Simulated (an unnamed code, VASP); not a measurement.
# Cs2SnBr6: VASP beside the unnamed code, part 2 of 2

Aim: how closely do two programs agree when they are given the same cell, functional and k mesh? The cell is taken from a series of runs on this material, whose earlier steps may have relaxed, scaled, displaced or heated it; both programs get it as it stands.

VASP 6.6.1 and the unnamed code.

So far: Starting point; VASP: G0W0 gap, LDA.

### 3. The unnamed code: G0W0 gap, LDA

Level of this step: the unnamed code beside VASP: G0W0 on Kohn-Sham DFT, plane waves, LDA (unnamed code).

The unnamed code runs on its default PAW (the set named soft_2) files.

The same cell, functional (in two slightly different forms) and mesh now go to the unnamed code, which takes its cutoff from its data sets.

Input file input.yaml:

```yaml
crystal:
  lattice:
    - [0.0, 5.41325, 5.41325]
    - [5.41325, 0.0, 5.41325]
    - [5.41325, 5.41325, 0.0]
  atoms:
    - { symbol: Cs, position: [0.75, 0.75, 0.75] }
    - { symbol: Cs, position: [0.25, 0.25, 0.25] }
    - { symbol: Sn, position: [0.0, 0.0, 0.0] }
    - { symbol: Br, position: [0.2414846498, 0.2414846498, 0.7585153502] }
    - { symbol: Br, position: [0.7585153502, 0.7585153502, 0.2414846498] }
    - { symbol: Br, position: [0.7585153502, 0.2414846498, 0.2414846498] }
    - { symbol: Br, position: [0.2414846498, 0.7585153502, 0.2414846498] }
    - { symbol: Br, position: [0.2414846498, 0.7585153502, 0.7585153502] }
    - { symbol: Br, position: [0.7585153502, 0.2414846498, 0.7585153502] }
kpoints:
  mp_grid: { grid: [2, 2, 2] }
hamiltonian:
  xc: lda
scf:
  occupations: { method: fixed }
gw:
  n_empty_bands: 440
  ecut_chi: 72
  qp_bands: [v3, c3]
  qp_kpoints: band_edges
  screening: { model: contour_deformation }
```

Launch:

```sh
> dft run input.yaml --threads 24 --pin off --max-ram 82944MiB --backend cuda --events-out ev --progress --plain --runs-dir out --devices 1 --max-vram 78GiB
```

Numbers of over 12 decimals in the logs are rounded to 6 here.

Output:

```text
GPUs: using 1 of 1 available (devices: 1).
Engine: dft, aarch64-unknown-linux-gnu
Pseudopotentials: kind: paw
Pseudopotential: Cs, paw, valence charge 9, recommended cutoff 420 eV (normal), Cs.paw
Pseudopotential: Sn, paw, valence charge 14, recommended cutoff 420 eV (normal), Sn.paw
Pseudopotential: Br, paw, valence charge 7, recommended cutoff 420 eV (normal), Br.paw
Functional definition: SPW92
  exchange = slater_x
  correlation = pw_c
device memory: the entry about to start is reckoned to put 4.2 GiB on a device that reports 170.4 GiB free (of which the cap on the GPU budget leaves the run 78.0 GiB)
GPU FFT provider: cuFFT
GPU libraries: cuBLAS 13.8.1, cuFFT 12.4.0, cuSOLVER 12.3.2
GPU matrix products: emulated (plane waves: as basis.precision tells), large ones in fixed point in workspaces of 1.00 GiB
Crystal: 9 atoms, lattice volume = 317.252 Å³
Basis set: ecut = 420 eV, 6183 PW (Γ)
Bands: 46, of which v1, the nominal top of the filled ones, is band 37 counted from 1 (36 counted from 0)
Symmetry: 48 space group operations
Space group: Fm-3m (ITA 225), of the structure as read, at distance tolerance 6.8e-5 Å
k-points: 3 of 8
Non-local potential: Cs, projectors of the file, l = 0: 3, l = 1: 2, l = 2: 2, l = 3: 2
Non-local potential: Sn, projectors of the file, l = 0: 2, l = 1: 2, l = 2: 2, l = 3: 2
Non-local potential: Br, projectors of the file, l = 0: 2, l = 1: 2, l = 2: 2
PAW form: soft (Blöchl's): semilocal exchange-correlation on the pseudo side does not see the compensation charge
PAW frozen core: Cs, regenerated for the run's functional, and the local potential with it (the file was generated under x = pbe(κ = 0.804, μ = 0.219515), c = pbe(β = 0.066725))
PAW frozen core: Sn, regenerated for the run's functional, and the local potential with it (the file was generated under x = pbe(κ = 0.804, μ = 0.219515), c = pbe(β = 0.066725))
PAW frozen core: Br, regenerated for the run's functional, and the local potential with it (the file was generated under x = pbe(κ = 0.804, μ = 0.219515), c = pbe(β = 0.066725))
PAW one-centre angular grid: Cs, 194 points (default); XC on 64 Gauss nodes
PAW one-centre angular grid: Sn, 590 points (default); XC on 64 Gauss nodes
PAW one-centre angular grid: Br, 110 points (default); XC on 64 Gauss nodes
Initial density: superposition of atomic densities (neutral atoms: chi_scale 0, normalization atom), corrected by the library's trained network
Initial wavefunctions: pseudopotential atomic-orbital guess
GPU buffer pool allocated for 157464 grid points (all kernels)
GPU transforms: local potential and band sums: pruned to the plane-wave sphere, on 50×54×54
Functional: x = slater, c = lda
SCF iter   1: F=—  HF=-33063.498315 eV  |F-HF|=—  |Δ(HF+E_count)|=         —  Δρ=4.40e-3  dr2=3.60e-2  ethr=1.77e-3  ⟨swp⟩=5.0  Hψ=550  notcnv=0  defer=18
preconditioner: auto → Resta (q_TF=auto, 2.141 Å⁻¹)  ε∞=3.2  [insulator: Δε(μ)=1.169 eV  Ē_g=10.781 eV  n_scr=58 (ndim 8)  ℏωp=16.1 eV  f_vac=0.023  ε∞_Penn≈3.2]
SCF iter   2: F=—  HF=-33063.496059 eV  |F-HF|=—  |Δ(HF+E_count)|=   2.26e-3  Δρ=2.24e-3  dr2=1.08e-2  ethr=4.86e-5  ⟨swp⟩=3.0  Hψ=294  notcnv=0  defer=20
SCF iter   3: F=—  HF=-33063.494063 eV  |F-HF|=—  |Δ(HF+E_count)|=   2.00e-3  Δρ=3.34e-4  dr2=7.81e-4  ethr=1.46e-5  ⟨swp⟩=3.0  Hψ=212  notcnv=0  defer=20
SCF iter   4: F=—  HF=-33063.493924 eV  |F-HF|=—  |Δ(HF+E_count)|=   1.39e-4  Δρ=1.31e-4  dr2=6.86e-5  ethr=1.06e-6  ⟨swp⟩=2.0  Hψ=208  notcnv=0  defer=20
SCF iter   5: F=—  HF=-33063.493922 eV  |F-HF|=—  |Δ(HF+E_count)|=   1.47e-6  Δρ=2.96e-5  dr2=5.54e-6  ethr=9.27e-8  ⟨swp⟩=3.0  Hψ=246  notcnv=0  defer=18
SCF iter   6: F=—  HF=-33063.493923 eV  |F-HF|=—  |Δ(HF+E_count)|=   7.60e-7  Δρ=8.22e-6  dr2=3.43e-7  ethr=7.48e-9  ⟨swp⟩=2.0  Hψ=229  notcnv=0  defer=18
SCF iter   7: F=-33063.493923 eV  HF=-33063.493923 eV  |F-HF|=9.95e-9  |Δ(HF+E_count)|=   1.26e-7  Δρ=2.47e-6  dr2=3.24e-8  ethr=1.35e-10  ⟨swp⟩=17.3  Hψ=882  notcnv=0
SCF 1 converged in 7 iterations: F = -33063.493923 eV  dr2 = 3.24e-8
  greatest PAW one-centre occupation: 0.994 electrons in one spin orbital (limit 2), on the Sn atom at site 2 (counted from 0), in its partial waves of l = 2
device memory: the entry about to start is reckoned to put 5.3 GiB (of the 5.3 GiB reckoned in all, the device holds 0.1 GiB already) on a device that reports 170.2 GiB free (of which the cap on the GPU budget leaves the run 77.9 GiB)
NSCF: frozen V_eff on 3 k-points
the band table was solved once the SCF had ended and its energy, with any forces and stress, was formed, with the checks that follow a solve (619 applications of the Hamiltonian). They found nothing against the state; the energy, forces and stress were not computed again (output.eigenvalues in the input reference)
device memory: the entry about to start is reckoned to put 5.3 GiB on a device that reports 170.2 GiB free (of which the cap on the GPU budget leaves the run 78.0 GiB)
NSCF: frozen V_eff on 3 k-points
G₀W₀ screening: q 1/3
[... further progress lines ...]
device memory: the entry about to start is reckoned to put 1.3 GiB on a device that reports 163.4 GiB free (of which the cap on the GPU budget leaves the run 78.0 GiB)
NSCF: frozen V_eff on 1 k-points
device memory: the entry about to start is reckoned to put 1.3 GiB on a device that reports 163.4 GiB free (of which the cap on the GPU budget leaves the run 78.0 GiB)
NSCF: frozen V_eff on 1 k-points
SCF converged after 7 iterations
Free energy (F): -33063.493923 eV
Harris-Foulkes:  -33063.493923 eV  (|F-HF|=9.95e-9)
Internal energy: -33063.493923 eV  (E = F + TS)
E sigma→0 (E₀):  -33063.493923 eV
Fermi energy:    2.652272 eV
--- Per-component energies (eV) ---
  E_band       = -383.817549
  E_kinetic    = 1277.527249
  E_local      = -3611.619086  (includes V_loc(G=0)·N_el)
  E_nonlocal   = 470.177950
  E_hartree    = 1472.226272
  E_xc         = -2290.360074
  E_vxc        = -979.566772  (∫ρ·V_xc dr)
  E_paw        = -26771.756118  (= ΣΔE_a)
  E_vpaw       = -484.789720  (= ΣTr[D̂ρ^β])
  E_aug_tail   = -0.000005  (compensation charges beyond the density's cutoff)
  E_ewald      = -3611.895190
  E_core_change = 2.205079  (= ΣΔE_core)
  E_smearing   = -0.000000  (= −TS)
  E_closure    = 0.000000  (closes the sum)
  Σ components = -33063.493923   (vs F -33063.493923, Δ=0.00e0)
--- Band table (eV) ---
  k-point 0: bands = [... 33 lower, 2.2430, 2.6523, 2.6523, 2.6523, 3.8490, 7.4149, 7.6811, 7.6811, ... 5 higher]
  k-point 1: bands = [... 33 lower, 2.1984, 2.3585, 2.3982, 2.3982, 4.8070, 7.3404, 8.7285, 8.9406, ... 5 higher]
  k-point 2: bands = [... 33 lower, 1.9810, 1.9863, 1.9863, 2.6283, 5.0860, 8.5197, 8.5197, 8.8362, ... 5 higher]
--- G₀W₀: contour deformation, 6 samples at zero and on the imaginary axis and 2 off it, 8 q-points, 440 empty bands' worth ---
  eigenvalues of the whole cell's RPA ε∞ on this k-mesh (on a slab, of 1 + 4πα/V) = 4.1172, 4.1172, 4.1172; static W/v taken at q = 0 is 0.242884
  bands read: the sum over 477 bands ends inside a degenerate multiplet in 1 slot, whose members it reads at an even weight; the widest, k=0: bands 477 to 479 (counted from 1) at 1/3 each
  gw.qp_kpoints: band_edges: 3 of 3 stored k-points solved, in 1 pass; an edge of the gap read off the rows below is read off those points alone
  `?` marks the rows in doubt; gw_qp.tsv's column doubts and the gw_qp event give each row's grounds
    ik  band        ε_KS         Σx   Σc(E_QP)       V_xc       Z   E_QP_lin       E_QP  E_QP is
     0    35      2.6523   -20.0840     2.7828   -16.4979  0.7526     1.8171     1.8490  root
     0    36      2.6523   -20.0840     2.7828   -16.4979  0.7526     1.8171     1.8490  root
     0    37      2.6523   -20.0840     2.7828   -16.4979  0.7526     1.8171     1.8490  root
     0    38      3.8490   -11.0594    -2.8410   -14.9013  0.7834     4.9048     4.8499  root ?
     0    39      7.4149    -4.7558    -3.6621    -9.3183  0.8132     8.3558     8.3153  root
     0    40      7.6811    -7.2108    -3.8157   -12.0672  0.8123     8.8099     8.7217  root ?
     1    35      2.3585   -19.7155     2.8426   -16.0372  0.7492     1.4855     1.5227  root
     1    36      2.3982   -19.8460     2.6777   -16.4087  0.7504     1.6109     1.6387  root
     1    37      2.3982   -19.8460     2.6777   -16.4087  0.7504     1.6109     1.6387  root
     1    38      4.8070   -12.3794    -3.0468   -16.5291  0.7776     6.0091     5.9098  root ?
     1    39      7.3404    -7.2358    -3.7874   -12.0203  0.7908     8.3895     8.3375  root ?
     1    40      8.7285    -5.0250    -3.7856    -9.7635  0.8076     9.7334     9.6815  root
     2    35      1.9863   -19.3669     2.7784   -15.7945  0.7449     1.1587     1.1924  root
     2    36      1.9863   -19.3669     2.7784   -15.7945  0.7449     1.1587     1.1924  root
     2    37      2.6283   -20.0037     2.7717   -16.4289  0.7525     1.7932     1.8252  root
     2    38      5.0860   -12.8599    -3.1157   -17.1032  0.7752     6.3344     6.2136  root ?
     2    39      8.5197    -8.5580    -4.1609   -13.8409  0.7773     9.7683     9.6416  root ?
     2    40      8.5197    -8.5580    -4.1609   -13.8409  0.7773     9.7683     9.6416  root ?
```

Wall time 2.3 s (1 × NVIDIA GB200 (shared by up to 2 runs) with 24 threads of Arm Neoverse V2, shared host); peak memory 1.6 GiB.

### 4. Comparison

Known differences besides the potentials themselves: the two LDA forms differ slightly; fixed occupations in the unnamed code, narrow Gaussian smearing in VASP; the cutoff is 420 eV in the unnamed code and 300 eV in VASP; VASP's log shows a relativistic correction to its local exchange, the unnamed code's none; the unnamed code integrates over frequency by contour deformation, VASP on a grid of NOMEGA points; the unnamed code's G0W0 levels solve the quasiparticle equation, VASP's are linearised. Total energies have different zeros and are not compared.

The two programs side by side:

```csv
quantity,unnamed code,VASP,difference
G0W0 gap on the mesh (eV),3.00,3.10,-0.10
Kohn-Sham gap under it (eV),1.20,1.21,-0.01
```

### 5. Summary of results

* difference in G0W0 gap on the mesh (G0W0 gap, LDA): -0.099 eV

**Reading.** The difference in G0W0 gap on the mesh is -0.099 eV (G0W0 gap, LDA). Such differences can come from data sets, numerical settings and the points named under the comparisons, not from the functional's error against experiment.

[Lines on the potential files, build, host, timing and source positions are cut from VASP's logs without a mark.]

[Logs are printed without paths, hosts, clocks, repeated set-up lines and the standing remarks that a program may print on its own settings, such as how far it seeks lower states.]

[Hosts, paths, dates, database ids (printed as entryN), source tags and the programs' standing remarks are cut or masked in the printed files.]

[VASP runs that did not converge can be left out without a line of their own.]
